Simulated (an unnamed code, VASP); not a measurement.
# IrO2 in two plane-wave programs

Wanted: the spread between two codes on one cell, functional and k mesh. The cell is taken from a series of VASP runs on this material, whose earlier steps may have relaxed, scaled or displaced it; both programs get it as it stands.

Main program and level: unnamed code; plane waves, with VASP 6.6.1 beside it; zone-centre phonons at PBE.

### 1. Starting point

The structure is tetragonal, space group P4_2/mnm (No. 136). Conventional cell: a = 4.540 Å, b = 4.540 Å, c = 3.189 Å, α = 90.00°, β = 90.00°, γ = 90.00°. Nearest to Ir lie 6 O at 1.98 to 2.01 Å. O has 3 Ir at 1.98 to 2.01 Å nearest. Farther neighbours and most contacts between anions are not listed.

### 2. VASP: zone-centre phonons, PBE

Second derivatives magnify differences that forces hide, and they need a tight electronic threshold.

Lines of VASP's logs that name or quote its potential files are left out.

INCAR reads:

```
SYSTEM = IrO2
PREC = Accurate
ENCUT = 520
EDIFF = 1E-08
NELM = 100
ISMEAR = 1
SIGMA = 0.15
LREAL = .FALSE.
ALGO = Normal
GGA = PE
NBANDS = 27
LASPH = .TRUE.
LORBIT = 11
LWAVE = .FALSE.
LCHARG = .FALSE.
KPAR = 8
IBRION = 6
NFREE = 2
POTIM = 0.015
NSW = 1
ISIF = 2
```

POSCAR reads:

```
IrO2
1.0
    4.5399222888      0.0000000000      0.0000000000
    0.0000000000      4.5399222888      0.0000000000
    0.0000000000      0.0000000000      3.1893578618
Ir O
2 4
Direct
    0.5000000000      0.5000000000      0.5000000000
    0.0000000000      0.0000000000      0.0000000000
    0.8085015713      0.1914984287      0.5000000000
    0.6914984287      0.6914984287      0.0000000000
    0.1914984287      0.8085015713      0.5000000000
    0.3085015713      0.3085015713      0.0000000000
```

KPOINTS reads:

```
Automatic mesh
0
Gamma
8 8 12
0 0 0
```

Potentials, in the order of the species: Ir and O (PBE family, release 64).

Command:

```bash
> mpirun -np 8 vasp_std
```

Numbers of over 12 decimals in the logs are rounded to 6 here.

The log of the run:

```text
[banner, memory and clock lines left out]
running    8 mpi-ranks, on    1 nodes
 distrk:  each k-point on    1 cores,    8 groups
 distr:  one band on    1 cores,    1 groups

 POSCAR found type information on POSCAR IrO
 POSCAR found :  2 types and       6 ions
|                                                                             |
|           W    W    AA    RRRRR   N    N  II  N    N   GGGG   !!!           |
|           W    W   A  A   R    R  NN   N  II  NN   N  G    G  !!!           |
|           W    W  A    A  R    R  N N  N  II  N N  N  G       !!!           |
|           W WW W  AAAAAA  RRRRR   N  N N  II  N  N N  G  GGG   !            |
|           WW  WW  A    A  R   R   N   NN  II  N   NN  G    G                |
|           W    W  A    A  R    R  N    N  II  N    N   GGGG   !!!           |
|                                                                             |
|     For optimal performance we recommend to set                             |
|       NCORE = 2 up to number-of-cores-per-socket                            |
|     NCORE specifies how many cores store one orbital (NPAR=cpu/NCORE).      |
|     This setting can greatly improve the performance of VASP for DFT.       |
|     The default, NCORE=1 might be grossly inefficient on modern             |
|     multi-core architectures or massively parallel machines. Do your        |
|     Unfortunately you need to use the default for GW and RPA                |
|     calculations (for HF NCORE is supported but not extensively tested      |
|     yet).                                                                   |
|                                                                             |

 LDA part: xc-table for (Slater+PW92), standard interpolation
 POSCAR, INCAR and KPOINTS ok, starting setup
 FFT: planning ... GRIDC
 FFT: planning ... GRID_SOFT
 FFT: planning ... GRID
 WAVECAR not read
 entering main loop
       N       E                     dE             d eps       ncg     rms          rms(c)
DAV:   1     0.462608081588E+03    0.46261E+03   -0.21311E+04  5686   0.154E+03
DAV:   2     0.311491660181E+01   -0.45949E+03   -0.44290E+03  5793   0.441E+02
DAV:   3    -0.482922655130E+02   -0.51407E+02   -0.49460E+02  7571   0.151E+02
DAV:   4    -0.502337244574E+02   -0.19415E+01   -0.19196E+01  6734   0.285E+01
DAV:   5    -0.502851541316E+02   -0.51430E-01   -0.51394E-01  7324   0.468E+00    0.451E+01
DAV:   6    -0.431465978254E+02    0.71386E+01   -0.38773E+01  8451   0.593E+01    0.207E+01
DAV:   7    -0.423747557302E+02    0.77184E+00   -0.53381E+00  8523   0.297E+01    0.142E+01
DAV:   8    -0.422750123512E+02    0.99743E-01   -0.64207E-01  8614   0.923E+00    0.818E-01
DAV:   9    -0.422703046032E+02    0.47077E-02   -0.35030E-02  6022   0.146E+00    0.449E-01
DAV:  10    -0.422677361714E+02    0.25684E-02   -0.11784E-02  7106   0.119E+00    0.323E-01
DAV:  11    -0.422676218490E+02    0.11432E-03   -0.88513E-04  7642   0.241E-01    0.774E-02
DAV:  12    -0.422676245076E+02   -0.26586E-05   -0.11965E-04  6429   0.923E-02    0.984E-03
DAV:  13    -0.422676242706E+02    0.23702E-06   -0.80421E-06  8648   0.360E-02    0.692E-03
DAV:  14    -0.422676237698E+02    0.50085E-06   -0.86350E-07  8022   0.111E-02    0.166E-03
DAV:  15    -0.422676236917E+02    0.78051E-07   -0.10174E-07  6853   0.230E-03    0.258E-04
DAV:  16    -0.422676236923E+02   -0.56207E-09   -0.19152E-09  3474   0.427E-04
   1 F= -.42267624E+02 E0= -.42268582E+02  d E =0.287450E-02
[... from here on, the cycles between the ionic steps are left out ...]
   2 F= -.42263683E+02 E0= -.42264637E+02  d E =0.286285E-02
   3 F= -.42263683E+02 E0= -.42264637E+02  d E =0.286285E-02
   4 F= -.42263382E+02 E0= -.42264331E+02  d E =0.284752E-02
   5 F= -.42263382E+02 E0= -.42264331E+02  d E =0.284753E-02
   6 F= -.42265661E+02 E0= -.42266603E+02  d E =0.282539E-02
   7 F= -.42265664E+02 E0= -.42266631E+02  d E =0.290312E-02
   8 F= -.42265227E+02 E0= -.42266175E+02  d E =0.284391E-02
 Finite differences progress:
  Degree of freedom:   4/  4
  Displacement:        1/  2
  Total:               7/  8
 bond charge predicted
       N       E                     dE             d eps       ncg     rms          rms(c)
DAV:   1    -0.422597417161E+02    0.54852E-02   -0.36562E+00 11988   0.129E+01    0.381E-01
DAV:   2    -0.422653975168E+02   -0.56558E-02   -0.59768E-02 14934   0.193E+00    0.256E-01
DAV:   3    -0.422652441994E+02    0.15332E-03   -0.10793E-03 15277   0.240E-01    0.126E-01
DAV:   4    -0.422652281852E+02    0.16014E-04   -0.28416E-04 15534   0.146E-01    0.267E-02
DAV:   5    -0.422652292280E+02   -0.10429E-05   -0.70302E-05 14802   0.691E-02    0.177E-02
DAV:   6    -0.422652282593E+02    0.96874E-06   -0.16744E-05 18195   0.330E-02    0.129E-02
DAV:   7    -0.422652268708E+02    0.13885E-05   -0.48186E-06 15939   0.195E-02    0.336E-03
DAV:   8    -0.422652268526E+02    0.18165E-07   -0.99816E-07 14510   0.808E-03    0.906E-04
DAV:   9    -0.422652268630E+02   -0.10367E-07   -0.66128E-08 12606   0.184E-03    0.413E-04
DAV:  10    -0.422652268648E+02   -0.17662E-08   -0.41265E-09  6828   0.589E-04
   9 F= -.42265227E+02 E0= -.42266175E+02  d E =0.284391E-02
 Finite differences progress:
  Degree of freedom:   4/  4
  Displacement:        2/  2
  Total:               8/  8
```

From OUTCAR (step 2):

```text
ion  position               nearest neighbor table
   1  0.500  0.500  0.500-   3 1.98   5 1.98   4 2.01   6 2.01   4 2.01   6 2.01
   2  0.000  0.000  0.000-   4 1.98   6 1.98   5 2.01   3 2.01   3 2.01   5 2.01
   3  0.809  0.191  0.500-   1 1.98   2 2.01   2 2.01
   4  0.691  0.691  0.000-   2 1.98   1 2.01   1 2.01
   5  0.191  0.809  0.500-   1 1.98   2 2.01   2 2.01
   6  0.309  0.309  0.000-   2 1.98   1 2.01   1 2.01

  LATTYP: Found a simple tetragonal cell.
 ALAT       =     4.5399222888
 C/A-ratio  =     0.7025137566

 Subroutine GETGRP returns: Found 16 space group operations
 (whereof  8 operations were pure point group operations)

The static configuration has the point symmetry D_2h.
 The point group associated with its full space group is D_4h.

 Found    105 irreducible k-points:

   k-points           NKPTS =    105   k-points in BZ     NKDIM =    105   number of bands    NBANDS=     27

   dimension x,y,z NGX =    36 NGY =   36 NGZ =   24
   dimension x,y,z NGXF=    72 NGYF=   72 NGZF=   48

   ENCUT  =  520.0 eV  38.22 Ry    6.18 a.u.   8.44  8.44  5.93*2*pi/ulx,y,z

   NELECT =      42.0000    total number of electrons

 k-points in reciprocal lattice and weights: Automatic mesh
   0.00000000  0.00000000  0.00000000       0.001
   0.12500000  0.00000000  0.00000000       0.005
   0.25000000  0.00000000  0.00000000       0.005
   0.37500000  0.00000000  0.00000000       0.005
   0.50000000  0.00000000  0.00000000       0.003
   0.12500000  0.12500000  0.00000000       0.005
   0.25000000  0.12500000  0.00000000       0.010
   0.37500000  0.12500000  0.00000000       0.010
   0.50000000  0.12500000  0.00000000       0.005
[...]
-----------------------------------------------------------------------------------
    total drift:                               -0.000095      0.000095     -0.000427

  FREE ENERGIE OF THE ION-ELECTRON SYSTEM (eV)
  ---------------------------------------------------
  free  energy   TOTEN  =       -42.2652268648 eV

  energy  without entropy=      -42.2680707720  energy(sigma->0) =      -42.26617483

 Eigenvectors and eigenvalues of the dynamical matrix
 ----------------------------------------------------

   1 f  =   21.589412 THz   135.650277 2PiTHz  720.145269 cm-1    89.286594 meV
             X         Y         Z           dx          dy          dz
      2.269961  2.269961  1.594679     0.012599    0.174825    0.000000
      0.000000  0.000000  0.000000    -0.064744    0.186002    0.000000
      3.670534  0.869388  1.594679     0.405909   -0.364761   -0.000000
      3.139349  3.139349  0.000000    -0.315550   -0.260499   -0.000000
      0.869388  3.670534  1.594679     0.405909   -0.364761    0.000000
      1.400573  1.400573  0.000000    -0.315550   -0.260499   -0.000000

   2 f  =   21.589412 THz   135.650277 2PiTHz  720.145269 cm-1    89.286594 meV
             X         Y         Z           dx          dy          dz
      2.269961  2.269961  1.594679     0.186002    0.064744    0.000000
      0.000000  0.000000  0.000000     0.174825   -0.012599   -0.000000
      3.670534  0.869388  1.594679    -0.260499    0.315550    0.000000
      3.139349  3.139349  0.000000    -0.364761   -0.405909   -0.000000
      0.869388  3.670534  1.594679    -0.260499    0.315550    0.000000
      1.400573  1.400573  0.000000    -0.364761   -0.405909   -0.000000

   3 f  =   21.408137 THz   134.511294 2PiTHz  714.098598 cm-1    88.536902 meV
             X         Y         Z           dx          dy          dz
      2.269961  2.269961  1.594679     0.000000    0.000000    0.000000
      0.000000  0.000000  0.000000     0.000000   -0.000000    0.000000
      3.670534  0.869388  1.594679     0.353553   -0.353553    0.000000
      3.139349  3.139349  0.000000    -0.353553   -0.353553    0.000000
      0.869388  3.670534  1.594679    -0.353553    0.353553   -0.000000
      1.400573  1.400573  0.000000     0.353553    0.353553    0.000000

   4 f  =   21.178130 THz   133.066116 2PiTHz  706.426381 cm-1    87.585669 meV
             X         Y         Z           dx          dy          dz
      2.269961  2.269961  1.594679     0.000000    0.000000   -0.000000
      0.000000  0.000000  0.000000     0.000000    0.000000    0.000000
      3.670534  0.869388  1.594679    -0.353553    0.353553   -0.000000
      3.139349  3.139349  0.000000    -0.353553   -0.353553    0.000000
      0.869388  3.670534  1.594679     0.353553   -0.353553   -0.000000
      1.400573  1.400573  0.000000     0.353553    0.353553    0.000000

   5 f  =   20.682420 THz   129.951475 2PiTHz  689.891258 cm-1    85.535576 meV
             X         Y         Z           dx          dy          dz
      2.269961  2.269961  1.594679    -0.000000   -0.000000    0.116299
      0.000000  0.000000  0.000000    -0.000000   -0.000000   -0.116299
      3.670534  0.869388  1.594679    -0.000000    0.000000    0.493191
      3.139349  3.139349  0.000000    -0.000000   -0.000000   -0.493191
      0.869388  3.670534  1.594679     0.000000   -0.000000    0.493191
      1.400573  1.400573  0.000000     0.000000    0.000000   -0.493191

   6 f  =   20.097226 THz   126.274597 2PiTHz  670.371308 cm-1    83.115412 meV
             X         Y         Z           dx          dy          dz
      2.269961  2.269961  1.594679    -0.000000   -0.000000   -0.267195
      0.000000  0.000000  0.000000    -0.000000   -0.000000   -0.267195
      3.670534  0.869388  1.594679    -0.000000    0.000000    0.462929
      3.139349  3.139349  0.000000    -0.000000   -0.000000    0.462929
      0.869388  3.670534  1.594679     0.000000   -0.000000    0.462929
      1.400573  1.400573  0.000000     0.000000    0.000000    0.462929

   7 f  =   16.409174 THz   103.101880 2PiTHz  547.351123 cm-1    67.862860 meV
             X         Y         Z           dx          dy          dz
      2.269961  2.269961  1.594679    -0.000000   -0.000000   -0.000000
      0.000000  0.000000  0.000000    -0.000000   -0.000000    0.000000
      3.670534  0.869388  1.594679    -0.000000   -0.000000    0.070103
      3.139349  3.139349  0.000000     0.000000   -0.000000   -0.703623
      0.869388  3.670534  1.594679    -0.000000   -0.000000   -0.070103
      1.400573  1.400573  0.000000    -0.000000    0.000000    0.703623

   8 f  =   16.409174 THz   103.101880 2PiTHz  547.351123 cm-1    67.862860 meV
             X         Y         Z           dx          dy          dz
      2.269961  2.269961  1.594679     0.000000    0.000000    0.000000
      0.000000  0.000000  0.000000     0.000000    0.000000    0.000000
      3.670534  0.869388  1.594679     0.000000    0.000000   -0.703623
      3.139349  3.139349  0.000000    -0.000000    0.000000   -0.070103
      0.869388  3.670534  1.594679    -0.000000    0.000000    0.703623
      1.400573  1.400573  0.000000     0.000000    0.000000    0.070103

   9 f  =   10.958696 THz    68.855516 2PiTHz  365.542741 cm-1    45.321503 meV
             X         Y         Z           dx          dy          dz
      2.269961  2.269961  1.594679    -0.000000    0.000000   -0.000000
      0.000000  0.000000  0.000000    -0.000000   -0.000000    0.000000
      3.670534  0.869388  1.594679     0.353553    0.353553   -0.000000
      3.139349  3.139349  0.000000     0.353553   -0.353553    0.000000
      0.869388  3.670534  1.594679    -0.353553   -0.353553   -0.000000
      1.400573  1.400573  0.000000    -0.353553    0.353553   -0.000000

  10 f  =   10.648660 THz    66.907503 2PiTHz  355.201057 cm-1    44.039298 meV
             X         Y         Z           dx          dy          dz
      2.269961  2.269961  1.594679     0.179905   -0.083535   -0.000000
      0.000000  0.000000  0.000000     0.205754    0.130180    0.000000
      3.670534  0.869388  1.594679    -0.374455   -0.372627    0.000000
      3.139349  3.139349  0.000000    -0.294097    0.291766    0.000000
      0.869388  3.670534  1.594679    -0.374455   -0.372627   -0.000000
      1.400573  1.400573  0.000000    -0.294097    0.291766   -0.000000

  11 f  =   10.648660 THz    66.907503 2PiTHz  355.201057 cm-1    44.039298 meV
             X         Y         Z           dx          dy          dz
      2.269961  2.269961  1.594679     0.130180   -0.205754    0.000000
      0.000000  0.000000  0.000000    -0.083535   -0.179905   -0.000000
      3.670534  0.869388  1.594679     0.291766    0.294097    0.000000
      3.139349  3.139349  0.000000    -0.372627    0.374455    0.000000
      0.869388  3.670534  1.594679     0.291766    0.294097   -0.000000
      1.400573  1.400573  0.000000    -0.372627    0.374455   -0.000000

  12 f  =    6.832503 THz    42.929882 2PiTHz  227.907764 cm-1    28.256949 meV
             X         Y         Z           dx          dy          dz
      2.269961  2.269961  1.594679     0.173960   -0.665086    0.000000
      0.000000  0.000000  0.000000    -0.211988    0.676030   -0.000000
      3.670534  0.869388  1.594679     0.012988    0.059747   -0.000000
      3.139349  3.139349  0.000000     0.052827   -0.078688    0.000000
      0.869388  3.670534  1.594679     0.012988    0.059747   -0.000000
      1.400573  1.400573  0.000000     0.052827   -0.078688    0.000000

  13 f  =    6.832503 THz    42.929882 2PiTHz  227.907764 cm-1    28.256949 meV
             X         Y         Z           dx          dy          dz
      2.269961  2.269961  1.594679    -0.676030   -0.211988    0.000000
      0.000000  0.000000  0.000000     0.665086    0.173960   -0.000000
      3.670534  0.869388  1.594679     0.078688    0.052827    0.000000
      3.139349  3.139349  0.000000    -0.059747    0.012988    0.000000
      0.869388  3.670534  1.594679     0.078688    0.052827   -0.000000
      1.400573  1.400573  0.000000    -0.059747    0.012988    0.000000
    [... 42 further lines ...]
      3.139349  3.139349  0.000000     0.000000    0.000000   -0.188935
      0.869388  3.670534  1.594679     0.000000    0.000000   -0.188935
      1.400573  1.400573  0.000000     0.000000    0.000000   -0.188935

 ELASTIC MODULI CONTR FROM IONIC RELAXATION (kBar)
 Direction    XX          YY          ZZ          XY          YZ          ZX
 --------------------------------------------------------------------------------
 XX        -147.1026    -44.0175    276.1762      0.0000     -0.0000      0.0000
 YY         -44.0175   -147.1026    276.1762     -0.0000     -0.0000      0.0000
 ZZ         276.1762    276.1762   -798.1713     -0.0000      0.0000     -0.0000
 XY           0.0000     -0.0000     -0.0000    -25.9179     -0.0000      0.0000
 YZ          -0.0000     -0.0000      0.0000     -0.0000   -526.2477      0.0000
 ZX           0.0000      0.0000     -0.0000      0.0000      0.0000   -526.2422
 --------------------------------------------------------------------------------

 total charge
# of ion       s       p       d       tot
------------------------------------------
    1        0.608   0.791   6.837   8.236
    2        0.608   0.791   6.837   8.236
    3        1.554   3.438   0.000   4.992
    4        1.554   3.438   0.000   4.992
    5        1.554   3.438   0.000   4.992
    6        1.554   3.438   0.000   4.992
--------------------------------------------------
tot          7.431  15.336  13.674  36.440
```

This run has no spin polarisation, so a moment on Ir, if there is one, isn't seen. The last energy, forces, stress and levels in OUTCAR belong to the last displaced cell, not to the cell of POSCAR.

(Part 1 of 2 ends here.)

[Lines on the potential files, build, host, timing and source positions are cut from VASP's logs without a mark.]

[Logs are printed without paths, hosts, clocks, repeated set-up lines and the standing remarks that a program may print on its own settings, such as how far it seeks lower states.]

[Hosts, paths, dates, database ids (printed as entryN), source tags and the programs' standing remarks are cut or masked in the printed files.]
